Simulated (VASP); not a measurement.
# BiPd3 (P1) in VASP: single point with PBEsol

Aim: the single point of BiPd3 with PBEsol.

Everything below comes from runs of VASP 6.6.1. Logs are shortened: lines on timing, memory, paths and dates and some standing lists are left out, and cuts for length are marked.

## (1) The cell of the first run

The typed cell holds 4 atoms: a = 4.615 Å, b = 4.615 Å, c = 4.615 Å, α = 60.00°, β = 60.00°, γ = 60.00°.

## (2) Single point, PBEsol

INCAR

```
  PREC = Accurate
  ENCUT = 520
  EDIFF = 1E-6
  ISMEAR = 1
  SIGMA = 0.1
  LREAL = F
  LASPH = T
  NELM = 100
  ALGO = Normal
  ISIF = 2
  LWAVE = F
  LCHARG = F
  GGA = PS
  NBANDS = 30
```

KPOINTS

```
regular mesh
0
Gamma
  5 5 5
```

POSCAR

```
BiPd3
1.0
    0.0000000000      3.2630863800      3.2630863800
    3.2630863800      0.0000000000      3.2630863800
    3.2630863800      3.2630863800      0.0000000000
Bi Pd
1 3
Direct
    0.4993722563      0.4748979667      0.5320976523
    0.7409896275      0.7521970164      0.7296857336
    0.2561994824      0.1808775509      0.3001246343
   -0.0309772577      0.0238578672      0.0027605839
```

Potentials or basis: VASP PAW PBE potentials, release 64 (Bi_d, Pd).

On the command line:

```bash
$ cat potpaw_PBE.64/Bi_d/POTCAR potpaw_PBE.64/Pd/POTCAR > POTCAR
$ mpirun -np 1 vasp_std > vasp.out
```

OUTCAR:

```text
PREC = Accurate
   ENCUT = 520
   EDIFF = 1E-6
   ISMEAR = 1
   LREAL = F
   LASPH = T
   NELM = 100
   ISIF = 2
   GGA = PS

 ion  position               nearest neighbor table
   1  0.499  0.475  0.532-   3 2.66   2 2.71   2 2.73   3 2.86   2 2.87   3 2.90   3 2.90   2 3.03
                             4 3.07   4 3.21   4 3.21   4 3.33   4 3.33   4 3.46
   2  0.741  0.752  0.730-   1 2.71   1 2.73   4 2.74   4 2.75   1 2.87   4 2.91   4 2.91   3 2.99
                             1 3.03   3 3.09   3 3.28   3 3.28
   3  0.256  0.181  0.300-   1 2.66   4 2.67   4 2.71   4 2.82   1 2.86   1 2.90   1 2.90   2 2.99
                             2 3.09   4 3.18   2 3.28   2 3.28
   4  0.969  0.024  0.003-   3 2.67   3 2.71   2 2.74   2 2.75   3 2.82   2 2.91   2 2.91   1 3.07
                             3 3.18   1 3.21   1 3.21   1 3.33   1 3.33   1 3.46

  LATTYP: Found a face centered cubic cell.
 ALAT       =     6.5261727600

  Lattice vectors:

 A1 = (   0.0000000000,   3.2630863800,   3.2630863800)
 A2 = (   3.2630863800,   0.0000000000,   3.2630863800)
 A3 = (   3.2630863800,   3.2630863800,   0.0000000000)

Analysis of symmetry for initial positions (statically):
=====================================================================
 Subroutine PRICEL returns:
 Original cell was already a primitive cell.

 Routine SETGRP: Setting up the symmetry group for a
 face centered cubic supercell.

 Subroutine GETGRP returns: Found  1 space group operations
 (whereof  1 operations were pure point group operations)
 out of a pool of 48 trial point group operations.

The static configuration has the point symmetry C_1 .

Analysis of symmetry for dynamics (positions and initial velocities):
=====================================================================
 Subroutine PRICEL returns:
 Original cell was already a primitive cell.

 Routine SETGRP: Setting up the symmetry group for a
 face centered cubic supercell.

 Subroutine GETGRP returns: Found  1 space group operations
 (whereof  1 operations were pure point group operations)
 out of a pool of 48 trial point group operations.

The dynamic configuration has the point symmetry C_1 .

 Subroutine INISYM returns: Found  1 space group operations
 (whereof  1 operations are pure point group operations),
 and found     1 'primitive' translations

----------------------------------------------------------------------------------------

[... 96 lines left out ...]
   EDIFF  = 0.1E-05   stopping-criterion for ELM
   LREAL  =      F    real-space projection
   EDIFFG = 0.1E-04   stopping-criterion for IOM
   NSW    =      0    number of steps for IOM
   IBRION =     -1    ionic relax: 0-MD 1-quasi-New 2-CG
   NFREE  =      0    steps in history (QN), initial steepest desc. (CG)
   ISIF   =      2    stress and relaxation
   ISYM   =      2    0-nonsym 1-usesym 2-fastsym
   POTIM  = 0.5000    time-step for ionic-motion
   TEBEG  =    0.0;   TEEND  =   0.0 temperature during run
   PSTRESS=    0.0 pullay stress
   NELECT =      45.0000    total number of electrons
   NUPDOWN=      -1.0000    fix difference up-down
   EMIN   =  10.00;   EMAX   =-10.00  energy-range for DOS
   EFERMI =   0.00;   METHOD = LEGACY
   ISMEAR =     1;   SIGMA  =   0.10  broadening in eV -4-tet -1-fermi 0-gaus
   EFERMI_NEDOS =   21; number of points for ismear=-14 and -15
   IALGO  =     38    algorithm
   IMIX   =      4    mixing-type and parameters
     AMIX     =   0.40;   BMIX     =  1.00
     AMIX_MAG =   1.60;   BMIX_MAG =  1.00
  volume/ion in A,a.u.               =      17.37       117.23
  Fermi-wavevector in a.u.,A,eV,Ry     =   1.416360  2.676533 27.294330  2.006077
  Thomas-Fermi vector in A             =   2.537703
   LORBIT       =      0    0 simple, 1 ext, 2 COOP (PROOUT), +10 PAW based schemes
   GGA     = PS    functional components
   LHFCALC =     F    Hartree Fock is set to
   AEXX    =    0.0000 exact exchange contribution
   IVDW    =     0    specifies the selected vdW correction
   LEPSILON=     F    determine dielectric tensor
   LRPA    =     F    only Hartree local field effects (RPA)
 non-spin polarized calculation
 Methfessel and Paxton  Order N= 1 SIGMA  =   0.10
  energy-cutoff  :      520.00
  volume of cell :       69.49
 maximum number of plane-waves:      1893
 NGX is ok and might be reduce to    36
   NGX = 17   NGY = 17   NGZ = 17

 number of electron      45.0000001 magnetization

 Free energy of the ion-electron system (eV)
  ---------------------------------------------------
  ext. energy  EPLUGINS =         0.00000000
  ---------------------------------------------------
  free energy    TOTEN  =       -22.80975303 eV

  energy without entropy =      -22.80861287  energy(sigma->0) =      -22.80937298

 E-fermi :   9.8259     XC(G=0): -12.6666

 val. band max:        9.8212456880   @ k =   0.4000  -0.4000   0.2000
 cond. band min:       9.8286620961   @ k =   0.0000   0.0000   0.2000
 fundamental gap:      0.0074164081
 Fermi energy:         9.8259364014

 k-point     1 :       0.0000    0.0000    0.0000
  band No.  band energies     occupation
      1     -12.8614      2.00000
      2     -12.8523      2.00000
      3     -12.8455      2.00000
      4     -12.8156      2.00000
      5     -12.8150      2.00000
      6      -2.4272      2.00000
[... 781 lines left out ...]
     29      17.8733      0.00000
     30      19.9174      0.00000

 [... further k-points ...]

------------------------ aborting loop because EDIFF is reached ----------------------------------------

  FORCE on cell =-STRESS in cart. coord.  units (eV):
  Direction    XX          YY          ZZ          XY          YZ          ZX
  --------------------------------------------------------------------------------------
  -------------------------------------------------------------------------------------
  Total       -0.3793471     -0.2809067     -0.2084982     -0.1701075     -0.5311574      0.2552114
  in kB       -8.7464472     -6.4767476     -4.8072553     -3.9220964    -12.2466725      5.8843016
  external PRESSURE =      -6.6768167 kB  Pullay stress =       0.0000000 kB

 VOLUME and BASIS-vectors are now :
 -----------------------------------------------------------------------------
  energy-cutoff  :      520.00
  volume of cell :       69.49
      direct lattice vectors                 reciprocal lattice vectors
     0.000000000  3.263086380  3.263086380    -0.153229165  0.153229165  0.153229165
     3.263086380  0.000000000  3.263086380     0.153229165 -0.153229165  0.153229165
     3.263086380  3.263086380  0.000000000     0.153229165  0.153229165 -0.153229165

 POSITION                                       TOTAL-FORCE (eV/Angst)
 -----------------------------------------------------------------------------------
      3.28591      3.36578      3.17913        -0.422741     -0.323198     -0.377809
      4.83551      4.79894      4.87240         0.510107      0.635240     -0.050299
      1.56955      1.81533      1.42622         0.265318     -0.964045      0.615173
      0.08686      3.17101      3.23986        -0.352685      0.652003     -0.187065
 -----------------------------------------------------------------------------------
    total drift:                               -0.000026      0.000213     -0.000167

  FREE ENERGIE OF THE ION-ELECTRON SYSTEM (eV)
  ---------------------------------------------------
  free  energy   TOTEN  =       -22.8097530313 eV

  energy  without entropy=      -22.8086128741  energy(sigma->0) =      -22.80937298
```

OSZICAR:

```text
N       E                     dE             d eps       ncg     rms          rms(c)
DAV:   1     0.422174346023E+03    0.42217E+03   -0.22012E+04  3780   0.171E+03
DAV:   2     0.860067602285E+01   -0.41357E+03   -0.39386E+03  3894   0.457E+02
DAV:   3    -0.224624164018E+02   -0.31063E+02   -0.30050E+02  4268   0.125E+02
DAV:   4    -0.233625050686E+02   -0.90009E+00   -0.89837E+00  4230   0.210E+01
DAV:   5    -0.233974241303E+02   -0.34919E-01   -0.34918E-01  5400   0.431E+00    0.106E+01
DAV:   6    -0.229116089844E+02    0.48582E+00   -0.16316E+00  4202   0.104E+01    0.526E+00
DAV:   7    -0.228489180331E+02    0.62691E-01   -0.39488E-01  4414   0.691E+00    0.309E+00
DAV:   8    -0.228214312979E+02    0.27487E-01   -0.23520E-01  4110   0.502E+00    0.151E+00
DAV:   9    -0.228106039733E+02    0.10827E-01   -0.49517E-02  4080   0.196E+00    0.360E-01
DAV:  10    -0.228097830170E+02    0.82096E-03   -0.30706E-03  4454   0.614E-01    0.523E-02
DAV:  11    -0.228097630307E+02    0.19986E-04   -0.19956E-04  4254   0.150E-01    0.290E-02
DAV:  12    -0.228097545080E+02    0.85227E-05   -0.58032E-05  4384   0.849E-02    0.107E-02
DAV:  13    -0.228097530965E+02    0.14116E-05   -0.60851E-06  4216   0.209E-02    0.231E-03
DAV:  14    -0.228097530313E+02    0.65156E-07   -0.42960E-07  2226   0.605E-03
   1 F= -.22809753E+02 E0= -.22809373E+02  d E =-.114016E-02
```

stdout:

```text
POSCAR found type information on POSCAR BiPd
 POSCAR found :  2 types and       4 ions
 scaLAPACK will be used
 -----------------------------------------------------------------------------
|                                                                             |
|                                                                             |
|     You enforced a specific xc type in the INCAR file but a different       |
|     I HOPE YOU KNOW WHAT YOU ARE DOING!                                     |
|                                                                             |
 -----------------------------------------------------------------------------

 LDA part: xc-table for (Slater+PW92), standard interpolation
 POSCAR, INCAR and KPOINTS ok, starting setup
 FFT: planning ... GRIDC
 FFT: planning ... GRID_SOFT
 FFT: planning ... GRID
 WAVECAR not read
 entering main loop
```

It took 2.4 min on 1 thread of Oxide Virtual Turin-like, shared host; peak memory 0.24 GiB.

Results:

* Free energy: -22.8098 eV
* Pressure: -0.7 GPa
* Largest force: 1.174 eV/Å
* Band gap on the k mesh: zero (an odd number of electrons rules out a gap without spin polarisation)

Forces on the atoms (eV/Å):
```
Bi  -0.423 -0.323 -0.378
Pd   0.510  0.635 -0.050
Pd   0.265 -0.964  0.615
Pd  -0.353  0.652 -0.187
```

Caveat: the PAW data sets were made with another functional, which shifts forces and pressure a little; spin-orbit coupling is left out, which moves the levels of the heavy elements.
